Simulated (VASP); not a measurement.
# Gap of CrSiTe3, level by level

How far up the ladder of functionals must one climb to get the gap of CrSiTe3 right? The levels: LDA, PBEsol, r2SCAN, TB-mBJ, BLYP, HSE06, PBEsol + SOC and TB-mBJ + SOC. The start is a computed cell from the Materials Project.

Method: LDA, spin-polarised from a ferromagnetic start; plane waves and PAW (Cr_pv, Si, Te), in the first sound run; inputs show where later runs differ, in VASP 6.6.1.

The experiments to compare with:

“Terahertz emission in the van der Waals magnet CrSiTe3” (2019, arxiv:1912.01123) reports for CrSiTe3, layered rhombohedral R-3, by UV-visible absorption (self-flux grown single crystal, 300 K): band gap (indirect gap from (alpha l h nu)^0.5 plot) about 0.4 ± 0.03 eV [Indirect gap extrapolated from a room-temperature absorption plot; phonon-assisted onset].

Report form: the programs' logs are mostly left out.

**1. The structure**

It takes space group R-3 (No. 148, trigonal). The conventional cell has a = 6.831 Å, b = 6.831 Å, c = 21.773 Å, α = 90.00°, β = 90.00°, γ = 120.00°. Nearest to Cr lie 6 Te at 2.79 to 2.80 Å. Si has 1 Si at 2.27 Å and 3 Te at 2.53 Å nearest. Nearest to Te lie 1 Si at 2.53 Å and 2 Cr at 2.79 to 2.80 Å. Farther neighbours and most contacts between anions are not listed.

Coordinates:

```xyz
10
Lattice="3.4153 1.9718 7.2577 -3.4153 1.9718 7.2577 0.0000 -3.9436 7.2577" Properties=species:S:1:pos:R:3 pbc="T T T"
Cr    0.0000    0.0000   14.5049
Cr    0.0000    0.0000    7.2681
Si    0.0000    0.0000    1.1366
Si    0.0000    0.0000   20.6364
Te    2.1978   -0.1590    8.9892
Te   -0.9612    1.9829    8.9892
Te   -1.2367   -1.8239    8.9892
Te    1.2367    1.8239   12.7838
Te    0.9612   -1.9829   12.7838
Te   -2.1978    0.1590   12.7838
```

**2. Bands with LDA, k 3×3×3**

Levels along the symmetry lines show where the bands peak and cross; KPOINTS_OPT computes them in the converged potential. LDA, the lowest rung, knows the local density alone.

The input, INCAR:

```
SYSTEM = CrSiTe3
PREC = Accurate
ENCUT = 400
EDIFF = 1E-06
NELM = 100
ISMEAR = 0
SIGMA = 0.02
LREAL = .FALSE.
ALGO = Normal
GGA = CA
NBANDS = 67
ISPIN = 2
MAGMOM = 3 3 0 0 0 0 0 0 0 0
LASPH = .TRUE.
LMAXMIX = 4
LORBIT = 11
LWAVE = .FALSE.
LCHARG = .FALSE.
KPAR = 2
NCORE = 4
```

The input, POSCAR:

```
CrSiTe3
1.0
    3.4152614328      1.9718021076      7.2576780084
   -3.4152614328      1.9718021076      7.2576780084
    0.0000000000     -3.9436042152      7.2576780084
Cr Si Te
2 2 6
Direct
    0.6661873000      0.6661873000      0.6661873000
    0.3338127000      0.3338127000      0.3338127000
    0.0522024200      0.0522024200      0.0522024200
    0.9477975800      0.9477975800      0.9477975800
    0.7211835100      0.0776504400      0.4397477900
    0.4397477900      0.7211835100      0.0776504400
    0.0776504400      0.4397477900      0.7211835100
    0.9223495600      0.5602522100      0.2788164900
    0.5602522100      0.2788164900      0.9223495600
    0.2788164900      0.9223495600      0.5602522100
```

The input, KPOINTS:

```
Automatic mesh
0
Gamma
3 3 3
0 0 0
```

The input, KPOINTS_OPT:

```
Line mode
12
Line-mode
Reciprocal
  0.00000000   0.00000000   0.00000000 GAMMA
  0.50000000   0.00000000   0.00000000 L

  0.50000000   0.00000000   0.00000000 L
  0.50000000   0.21587515  -0.21587515 B1

  0.78412485   0.50000000   0.21587515 B
  0.50000000   0.50000000   0.50000000 Z

  0.50000000   0.50000000   0.50000000 Z
  0.00000000   0.00000000   0.00000000 GAMMA

  0.00000000   0.00000000   0.00000000 GAMMA
  0.35793758   0.00000000  -0.35793758 X

  0.64206242   0.35793758   0.00000000 Q
  0.50000000   0.50000000   0.00000000 F

  0.50000000   0.50000000   0.00000000 F
  0.64206242   0.64206242   0.21587515 P1

  0.64206242   0.64206242   0.21587515 P1
  0.50000000   0.50000000   0.50000000 Z

  0.50000000   0.00000000   0.00000000 L
  0.78412485   0.35793758   0.35793758 P
```

Potentials, in the order of the species: Cr_pv, Si and Te (PBE family, release 64).

Launch:

```bash
mpirun -np 8 vasp_std
```

It took 2.8 min on 8 MPI ranks of Intel Xeon 6975P-C (Granite Rapids), shared host; peak memory 2.2 GiB; 22 min of CPU time.

The magnetic state follows from one typed start and may not be the lowest. Spin-orbit coupling is off here; with elements this heavy it splits and shifts levels by tenths of an eV or more. The valence top and the conduction bottom belong to opposite spins. The PAW data sets were made with PBE, though LDA sets exist; this is a small mismatch. At this level the cell is under a tension of 3.4 GPa, so at these settings it is away from equilibrium.

Numbers from this step:

| Item | Value |
| --- | --- |
| SCF cycles | 17 |
| electrons | 68 |
| bands | 67 |
| irreducible k-points | 6 |
| symmetry operations | 6 |
| free energy (TOTEN) | -56.0735 eV |
| Fermi energy | 4.900 eV |
| pressure | -3.399 GPa |
| moment of the cell, from the last line of the log | 6.000 μB |
| metallic | no |
| least gap on mesh and path | 0.4586 eV |
| least direct gap on mesh and path | 0.7758 eV |
| valence top at k | 0.1818, 0.1818, 0.1818 |
| conduction bottom at k | 0.5, 0.1570, -0.1570 |
| least direct gap at k | 0.6808, 0.5, 0.3192 |

Spin up. Electronic bands along the path, in eV, zero at the valence-band top; v1 is the highest filled band, c1 the lowest empty one:

```csv
point,v4,v3,v2,v1,c1,c2,c3,c4
Γ,-0.75,-0.42,0.00,0.00,1.04,1.04,1.67,1.67
0.45 of the way,-0.66,-0.58,-0.35,-0.21,0.99,1.06,1.22,1.48
L,-0.66,-0.62,-0.50,-0.24,0.69,1.20,1.25,1.40
0.55 of the way,-0.70,-0.64,-0.50,-0.35,0.84,1.09,1.28,1.61
B1,-0.76,-0.63,-0.46,-0.35,0.78,1.03,1.38,1.61
jump to B,-0.76,-0.63,-0.46,-0.35,0.78,1.03,1.38,1.61
0.55 of the way,-0.75,-0.66,-0.18,-0.16,0.67,1.00,1.16,1.46
Z,-0.79,-0.41,-0.01,-0.01,0.78,0.78,1.66,1.66
0.55 of the way,-0.80,-0.38,0.00,0.00,0.93,0.93,1.68,1.68
Γ,-0.75,-0.42,0.00,0.00,1.04,1.04,1.67,1.67
0.55 of the way,-0.61,-0.56,-0.46,-0.37,0.83,1.14,1.22,1.56
X,-0.76,-0.63,-0.50,-0.37,0.80,1.18,1.24,1.69
jump to Q,-0.76,-0.63,-0.50,-0.37,0.80,1.18,1.24,1.69
0.45 of the way,-0.76,-0.62,-0.45,-0.41,0.71,1.08,1.35,1.51
F,-0.72,-0.64,-0.43,-0.41,0.64,1.03,1.42,1.47
0.55 of the way,-0.70,-0.62,-0.45,-0.38,0.66,0.99,1.41,1.45
P1,-0.67,-0.60,-0.47,-0.34,0.71,0.92,1.36,1.46
0.45 of the way,-0.71,-0.64,-0.25,-0.16,0.76,1.01,1.10,1.39
Z,-0.79,-0.41,-0.01,-0.01,0.78,0.78,1.66,1.66
jump to L,-0.66,-0.62,-0.50,-0.24,0.69,1.20,1.25,1.40
0.55 of the way,-0.67,-0.58,-0.47,-0.32,0.76,0.96,1.32,1.46
P,-0.67,-0.60,-0.47,-0.34,0.71,0.92,1.36,1.46
```

Of the projections kept (Cr, Si, Te), the largest for each band there; the rest of the weight can lie on other orbitals:

```csv
point,v4,v3,v2,v1,c1,c2,c3,c4
Γ,Cr 0.79,Te 0.92,Te 0.82,Te 0.82,Cr 0.70,Cr 0.70,Cr 0.53,Cr 0.53
L,Cr 0.85,Cr 0.85,Cr 0.83,Cr 0.52,Cr 0.69,Cr 0.61,Cr 0.67,Cr 0.60
B1,Cr 0.75,Cr 0.84,Cr 0.80,Cr 0.58,Cr 0.70,Cr 0.64,Cr 0.61,Cr 0.54
B,Cr 0.75,Cr 0.84,Cr 0.80,Cr 0.58,Cr 0.70,Cr 0.64,Cr 0.61,Cr 0.54
Z,Cr 0.90,Cr 0.70,Te 0.81,Te 0.81,Cr 0.75,Cr 0.75,Cr 0.52,Cr 0.52
Γ,Cr 0.79,Te 0.92,Te 0.82,Te 0.82,Cr 0.70,Cr 0.70,Cr 0.53,Cr 0.53
```

Spin down. The electronic bands at the labelled points (eV, zero at the valence-band top; v1 is the highest filled band, c1 the lowest empty one):

```csv
point,v4,v3,v2,v1,c1,c2,c3,c4
Γ,-1.06,-0.43,-0.03,-0.03,1.22,1.36,1.36,1.63
0.45 of the way,-1.24,-0.89,-0.51,-0.41,1.19,1.32,1.41,1.64
L,-1.22,-1.13,-1.04,-0.55,0.55,1.31,1.42,1.62
0.55 of the way,-1.23,-0.84,-0.77,-0.70,0.48,1.07,1.12,1.69
B1,-1.29,-0.88,-0.84,-0.73,0.53,1.06,1.10,1.71
jump to B,-1.29,-0.88,-0.84,-0.73,0.53,1.06,1.10,1.71
0.55 of the way,-1.29,-1.13,-0.86,-0.42,1.18,1.38,1.46,1.69
Z,-1.04,-1.04,-0.06,-0.06,1.37,1.37,1.40,1.66
0.55 of the way,-1.06,-0.97,-0.04,-0.04,1.34,1.36,1.36,1.65
Γ,-1.06,-0.43,-0.03,-0.03,1.22,1.36,1.36,1.63
0.55 of the way,-1.20,-0.84,-0.68,-0.43,0.84,1.18,1.34,1.71
X,-1.15,-1.05,-0.78,-0.70,0.48,1.02,1.07,1.73
jump to Q,-1.15,-1.05,-0.78,-0.70,0.48,1.02,1.07,1.73
0.45 of the way,-1.26,-1.08,-0.95,-0.74,0.56,1.14,1.26,1.69
F,-1.33,-1.21,-1.06,-0.69,0.60,1.30,1.43,1.64
0.55 of the way,-1.36,-1.19,-0.98,-0.70,0.61,1.32,1.43,1.64
P1,-1.39,-1.15,-0.90,-0.72,0.66,1.35,1.41,1.65
0.45 of the way,-1.27,-1.19,-0.83,-0.51,1.22,1.42,1.43,1.67
Z,-1.04,-1.04,-0.06,-0.06,1.37,1.37,1.40,1.66
jump to L,-1.22,-1.13,-1.04,-0.55,0.55,1.31,1.42,1.62
0.55 of the way,-1.25,-1.20,-0.90,-0.69,0.59,1.36,1.40,1.65
P,-1.39,-1.15,-0.90,-0.72,0.66,1.35,1.41,1.65
```

Of the projections kept (Cr, Si, Te), the largest for each band there; the rest of the weight can lie on other orbitals:

```csv
point,v4,v3,v2,v1,c1,c2,c3,c4
Γ,Te 0.68,Te 0.93,Te 0.87,Te 0.87,Cr 0.89,Cr 0.96,Cr 0.96,Cr 0.94
L,Te 0.67,Te 0.63,Te 0.77,Te 0.87,Cr 0.77,Cr 0.94,Cr 0.90,Cr 0.93
B1,Te 0.78,Te 0.81,Te 0.69,Te 0.84,Cr 0.67,Cr 0.89,Cr 0.89,Cr 0.62
B,Te 0.78,Te 0.81,Te 0.69,Te 0.84,Cr 0.67,Cr 0.89,Cr 0.89,Cr 0.62
Z,Te 0.63,Te 0.63,Te 0.88,Te 0.88,Cr 0.95,Cr 0.95,Cr 0.80,Cr 0.92
Γ,Te 0.68,Te 0.93,Te 0.87,Te 0.87,Cr 0.89,Cr 0.95,Cr 0.95,Cr 0.94
```

Spin moment in the PAW sphere by atom:

```csv
atom,spin moment in the PAW sphere (μB)
Cr1,3.01
Cr2,3.01
Si3,0.03
Si4,0.03
Te5,-0.07
Te6,-0.07
Te7,-0.07
Te8,-0.07
Te9,-0.07
Te10,-0.07
```

Force by atom:

```csv
atom,x (eV/Å),y (eV/Å),z (eV/Å),size
Cr1,0.000,0.000,-0.006,0.006
Cr2,0.000,0.000,0.006,0.006
Si3,0.000,0.000,0.021,0.021
Si4,0.000,0.000,-0.021,0.021
Te5,-0.147,-0.232,-0.377,0.467
Te6,0.274,-0.011,-0.377,0.467
Te7,-0.127,0.243,-0.377,0.467
Te8,0.127,-0.243,0.377,0.467
Te9,-0.274,0.011,0.377,0.467
Te10,0.147,0.232,0.377,0.467
```

The gap is 0.46 eV, between states of opposite spin.

**3. Bands with PBEsol, k 3×3×3**

This step: PBEsol, spin-polarised from a ferromagnetic start; plane waves and PAW (Cr_pv, Si, Te) (VASP 6.6.1).

PBEsol restores the gradient expansion of exchange and is tuned for the cells of solids.

Edit INCAR of step 2 so:

```diff
@@ -9,3 +9,3 @@
 ALGO = Normal
-GGA = CA
+GGA = PS
 NBANDS = 67
```

POSCAR is that of step 2.

KPOINTS is that of step 2.

KPOINTS_OPT is that of step 2.

Launch:

```bash
mpirun -np 8 vasp_std
```

It took 3 min on 8 MPI ranks; peak memory 2.5 GiB.

The PAW data sets were made with PBE, which is usual practice but a small mismatch for other functionals. At this level the cell is under a tension of 2.0 GPa, so at these settings it is away from equilibrium.

Numbers from this step:

```
SCF cycles                        : 18
free energy (TOTEN)               : -54.2303 eV
Fermi energy                      : 5.163 eV
pressure                          : -2.023 GPa
least gap on mesh and path        : 0.5169 eV
least direct gap on mesh and path : 0.7929 eV
conduction bottom at k            : 0.6808, 0.5, 0.3192
least direct gap at k             : 0.5, 0.5, 0.5
```

Spin up. The electronic bands at the labelled points (eV, zero at the valence-band top; v1 is the highest filled band, c1 the lowest empty one):

```csv
point,v4,v3,v2,v1,c1,c2,c3,c4
Γ,-0.86,-0.42,0.00,0.00,1.03,1.03,1.67,1.67
0.45 of the way,-0.78,-0.66,-0.40,-0.25,0.99,1.07,1.22,1.48
L,-0.79,-0.74,-0.62,-0.30,0.69,1.20,1.25,1.41
0.55 of the way,-0.83,-0.73,-0.59,-0.41,0.85,1.09,1.28,1.62
B1,-0.87,-0.75,-0.57,-0.42,0.78,1.03,1.38,1.62
jump to B,-0.87,-0.75,-0.57,-0.42,0.78,1.03,1.38,1.62
0.55 of the way,-0.90,-0.79,-0.27,-0.20,0.67,1.00,1.16,1.46
Z,-0.95,-0.51,-0.01,-0.01,0.78,0.78,1.66,1.66
0.55 of the way,-0.95,-0.46,0.00,0.00,0.93,0.93,1.69,1.69
Γ,-0.86,-0.42,0.00,0.00,1.03,1.03,1.67,1.67
0.55 of the way,-0.74,-0.67,-0.49,-0.42,0.83,1.15,1.23,1.56
X,-0.85,-0.75,-0.60,-0.43,0.80,1.17,1.24,1.70
jump to Q,-0.85,-0.75,-0.60,-0.43,0.80,1.17,1.24,1.70
0.45 of the way,-0.87,-0.74,-0.56,-0.50,0.71,1.08,1.35,1.52
F,-0.85,-0.75,-0.55,-0.51,0.64,1.03,1.43,1.48
0.55 of the way,-0.83,-0.74,-0.55,-0.49,0.66,0.99,1.42,1.46
P1,-0.80,-0.71,-0.57,-0.45,0.71,0.92,1.37,1.47
0.45 of the way,-0.85,-0.77,-0.30,-0.25,0.76,1.01,1.11,1.39
Z,-0.95,-0.51,-0.01,-0.01,0.78,0.78,1.66,1.66
jump to L,-0.79,-0.74,-0.62,-0.30,0.69,1.20,1.25,1.41
0.55 of the way,-0.79,-0.71,-0.57,-0.41,0.75,0.97,1.33,1.47
P,-0.80,-0.71,-0.57,-0.45,0.71,0.92,1.37,1.47
```

Of the projections kept (Cr, Si, Te), the largest for each band there; the rest of the weight can lie on other orbitals:

```csv
point,v4,v3,v2,v1,c1,c2,c3,c4
Γ,Cr 0.74,Te 0.92,Te 0.83,Te 0.83,Cr 0.69,Cr 0.69,Cr 0.52,Cr 0.52
L,Cr 0.82,Cr 0.80,Cr 0.79,Te 0.55,Cr 0.68,Cr 0.60,Cr 0.67,Cr 0.59
B1,Cr 0.78,Cr 0.69,Cr 0.73,Cr 0.51,Cr 0.69,Cr 0.64,Cr 0.61,Cr 0.54
B,Cr 0.78,Cr 0.69,Cr 0.73,Cr 0.51,Cr 0.69,Cr 0.64,Cr 0.61,Cr 0.54
Z,Cr 0.90,Cr 0.66,Te 0.83,Te 0.83,Cr 0.75,Cr 0.75,Cr 0.52,Cr 0.52
Γ,Cr 0.74,Te 0.92,Te 0.83,Te 0.83,Cr 0.69,Cr 0.69,Cr 0.52,Cr 0.52
```

Spin down. Electronic bands along the path, in eV, zero at the valence-band top; v1 is the highest filled band, c1 the lowest empty one:

```csv
point,v4,v3,v2,v1,c1,c2,c3,c4
Γ,-1.07,-0.47,-0.06,-0.06,1.46,1.62,1.62,1.91
0.45 of the way,-1.24,-0.90,-0.53,-0.43,1.41,1.58,1.66,1.91
L,-1.23,-1.12,-1.06,-0.58,0.71,1.56,1.68,1.88
0.55 of the way,-1.24,-0.85,-0.80,-0.73,0.61,1.28,1.33,1.79
B1,-1.31,-0.90,-0.84,-0.75,0.65,1.27,1.32,1.77
jump to B,-1.31,-0.90,-0.84,-0.75,0.65,1.27,1.32,1.77
0.55 of the way,-1.30,-1.14,-0.85,-0.44,1.39,1.64,1.73,1.91
Z,-1.04,-1.04,-0.09,-0.09,1.62,1.63,1.63,1.91
0.55 of the way,-1.06,-0.98,-0.07,-0.07,1.56,1.62,1.62,1.93
Γ,-1.07,-0.47,-0.06,-0.06,1.46,1.62,1.62,1.91
0.55 of the way,-1.22,-0.85,-0.69,-0.47,1.01,1.43,1.58,1.95
X,-1.17,-1.07,-0.79,-0.72,0.60,1.23,1.29,1.77
jump to Q,-1.17,-1.07,-0.79,-0.72,0.60,1.23,1.29,1.77
0.45 of the way,-1.27,-1.10,-0.97,-0.73,0.70,1.36,1.51,1.87
F,-1.34,-1.22,-1.08,-0.68,0.73,1.52,1.71,1.91
0.55 of the way,-1.38,-1.21,-1.00,-0.69,0.76,1.54,1.70,1.89
P1,-1.41,-1.17,-0.92,-0.72,0.81,1.58,1.69,1.88
0.45 of the way,-1.28,-1.19,-0.83,-0.52,1.43,1.68,1.69,1.91
Z,-1.04,-1.04,-0.09,-0.09,1.62,1.63,1.63,1.91
jump to L,-1.23,-1.12,-1.06,-0.58,0.71,1.56,1.68,1.88
0.55 of the way,-1.27,-1.21,-0.90,-0.71,0.74,1.60,1.66,1.88
P,-1.41,-1.17,-0.92,-0.72,0.81,1.58,1.69,1.88
```

Of the projections kept (Cr, Si, Te), the largest for each band there; the rest of the weight can lie on other orbitals:

```csv
point,v4,v3,v2,v1,c1,c2,c3,c4
Γ,Te 0.68,Te 0.93,Te 0.88,Te 0.88,Cr 0.86,Cr 0.95,Cr 0.95,Cr 0.93
L,Te 0.68,Te 0.64,Te 0.77,Te 0.88,Cr 0.73,Cr 0.91,Cr 0.89,Cr 0.92
B1,Te 0.75,Te 0.84,Te 0.69,Te 0.85,Cr 0.64,Cr 0.86,Cr 0.88,Te 0.43
B,Te 0.75,Te 0.84,Te 0.69,Te 0.85,Cr 0.64,Cr 0.86,Cr 0.88,Te 0.43
Z,Te 0.64,Te 0.64,Te 0.89,Te 0.89,Cr 0.76,Cr 0.95,Cr 0.95,Cr 0.91
Γ,Te 0.68,Te 0.93,Te 0.88,Te 0.88,Cr 0.86,Cr 0.95,Cr 0.95,Cr 0.93
```

Spin moment in the PAW sphere by atom:

```csv
atom,spin moment in the PAW sphere (μB)
Cr1,3.09
Cr2,3.09
Si3,0.03
Si4,0.03
Te5,-0.09
Te6,-0.09
Te7,-0.09
Te8,-0.09
Te9,-0.09
Te10,-0.09
```

Force by atom:

```csv
atom,x (eV/Å),y (eV/Å),z (eV/Å),size
Cr1,0.000,0.000,-0.007,0.007
Cr2,0.000,0.000,0.007,0.007
Si3,0.000,0.000,0.025,0.025
Si4,0.000,0.000,-0.025,0.025
Te5,-0.130,-0.205,-0.225,0.332
Te6,0.243,-0.010,-0.225,0.332
Te7,-0.113,0.215,-0.225,0.332
Te8,0.113,-0.215,0.225,0.332
Te9,-0.243,0.010,0.225,0.332
Te10,0.130,0.205,0.225,0.332
```

The gap is 0.52 eV, indirect. Against LDA that is +0.06 eV; the cost is about the same.

**4. Bands with r2SCAN, k 3×3×3**

This step: r2SCAN, spin-polarised from a ferromagnetic start; plane waves and PAW (Cr_pv, Si, Te) (VASP 6.6.1).

r2SCAN adds the kinetic-energy density, costs more than a GGA and is run with LASPH.

Edit INCAR of step 3 so:

```diff
@@ -9,3 +9,4 @@
 ALGO = Normal
-GGA = PS
+METAGGA = R2SCAN
+LASPH = .TRUE.
 NBANDS = 67
@@ -13,3 +14,2 @@
 MAGMOM = 3 3 0 0 0 0 0 0 0 0
-LASPH = .TRUE.
 LMAXMIX = 4
```

POSCAR is that of step 3.

KPOINTS is that of step 3.

KPOINTS_OPT is that of step 3.

Launch:

```bash
mpirun -np 8 vasp_std
```

The job ended after 11 min (8 MPI ranks; peak memory 2.4 GiB; 1.5 h of CPU time).

Spin up. The electronic bands at the labelled points (eV, zero at the valence-band top; v1 is the highest filled band, c1 the lowest empty one):

```csv
point,v4,v3,v2,v1,c1,c2,c3,c4
Γ,-1.17,-0.42,0.00,0.00,1.19,1.19,1.80,1.81
0.45 of the way,-1.09,-0.90,-0.46,-0.31,1.17,1.22,1.38,1.64
L,-1.15,-1.03,-0.94,-0.40,0.86,1.35,1.41,1.57
0.55 of the way,-1.09,-0.84,-0.74,-0.53,1.01,1.25,1.42,1.77
B1,-1.18,-0.90,-0.76,-0.53,0.93,1.19,1.51,1.77
jump to B,-1.18,-0.90,-0.76,-0.53,0.93,1.19,1.51,1.77
0.55 of the way,-1.15,-1.11,-0.52,-0.27,0.86,1.16,1.31,1.62
Z,-1.41,-0.77,-0.02,-0.02,0.94,0.94,1.80,1.81
0.55 of the way,-1.35,-0.61,0.00,0.00,1.09,1.09,1.81,1.81
Γ,-1.17,-0.42,0.00,0.00,1.19,1.19,1.80,1.81
0.55 of the way,-1.09,-0.97,-0.56,-0.47,0.99,1.31,1.38,1.70
X,-1.06,-0.97,-0.73,-0.54,0.96,1.31,1.39,1.80
jump to Q,-1.06,-0.97,-0.73,-0.54,0.96,1.31,1.39,1.80
0.45 of the way,-1.07,-1.04,-0.78,-0.66,0.88,1.22,1.50,1.67
F,-1.14,-1.00,-0.89,-0.70,0.81,1.17,1.57,1.62
0.55 of the way,-1.11,-1.02,-0.83,-0.71,0.83,1.14,1.58,1.60
P1,-1.12,-0.98,-0.78,-0.72,0.87,1.07,1.53,1.61
0.45 of the way,-1.20,-1.06,-0.52,-0.37,0.95,1.16,1.27,1.55
Z,-1.41,-0.77,-0.02,-0.02,0.94,0.94,1.80,1.81
jump to L,-1.15,-1.03,-0.94,-0.40,0.86,1.35,1.41,1.57
0.55 of the way,-1.10,-1.03,-0.82,-0.57,0.91,1.12,1.48,1.62
P,-1.12,-0.98,-0.78,-0.72,0.87,1.07,1.53,1.61
```

Of the projections kept (Cr, Si, Te), the largest for each band there; the rest of the weight can lie on other orbitals:

```csv
point,v4,v3,v2,v1,c1,c2,c3,c4
Γ,Cr 0.58,Te 0.92,Te 0.85,Te 0.85,Cr 0.69,Cr 0.69,Cr 1.00,Cr 1.00
L,Cr 0.66,Cr 0.52,Cr 0.60,Te 0.73,Cr 0.69,Cr 0.62,Cr 0.68,Cr 0.59
B1,Cr 0.58,Te 0.66,Cr 0.48,Te 0.68,Cr 0.70,Cr 0.65,Cr 0.70,Cr 0.88
B,Cr 0.58,Te 0.66,Cr 0.48,Te 0.68,Cr 0.70,Cr 0.65,Cr 0.70,Cr 0.88
Z,Te 0.64,Cr 0.57,Te 0.85,Te 0.85,Cr 0.74,Cr 0.74,Cr 1.00,Cr 0.52
Γ,Cr 0.58,Te 0.92,Te 0.85,Te 0.85,Cr 0.69,Cr 0.69,Cr 1.00,Cr 1.00
```

The gap is 0.68 eV, indirect. Against LDA that is +0.23 eV; this run took 4.1 times the core time.

**5. Bands with TB-mBJ, k 3×3×3**

This step: TB-mBJ, spin-polarised from a ferromagnetic start; plane waves and PAW (Cr_pv, Si, Te) (VASP 6.6.1).

TB-mBJ is a local potential fitted to gaps: it costs far less than a hybrid but gives no energy.

Edit INCAR of step 4 so:

```diff
@@ -4,3 +4,3 @@
 EDIFF = 1E-06
-NELM = 100
+NELM = 150
 ISMEAR = 0
@@ -9,3 +9,3 @@
 ALGO = Normal
-METAGGA = R2SCAN
+METAGGA = MBJ
 LASPH = .TRUE.
```

POSCAR is that of step 4.

KPOINTS is that of step 4.

KPOINTS_OPT is that of step 4.

Launch:

```bash
mpirun -np 8 vasp_std
```

It took 3.5 min on 8 MPI ranks.

The run ended with an error.

VASP's message: “EDDAV: Call to ZHEGV failed. Returncode = 10 2 16”. No number of this run is used.

(Continued in part 2 of 2.)

[Lines on the potential files, build, host, timing and source positions are cut from VASP's logs without a mark.]

[Logs are printed without paths, hosts, clocks, repeated set-up lines and the standing remarks that a program may print on its own settings, such as how far it seeks lower states.]

[Hosts, paths, dates, database ids (printed as entryN), source tags and the programs' standing remarks are cut or masked in the printed files.]

[A measured line is paired with the nearest computed mode of its activity, which favours agreement.]

[In band tables of VASP the shares of atoms and orbitals are scaled to a sum of 1 inside the atoms' spheres.]
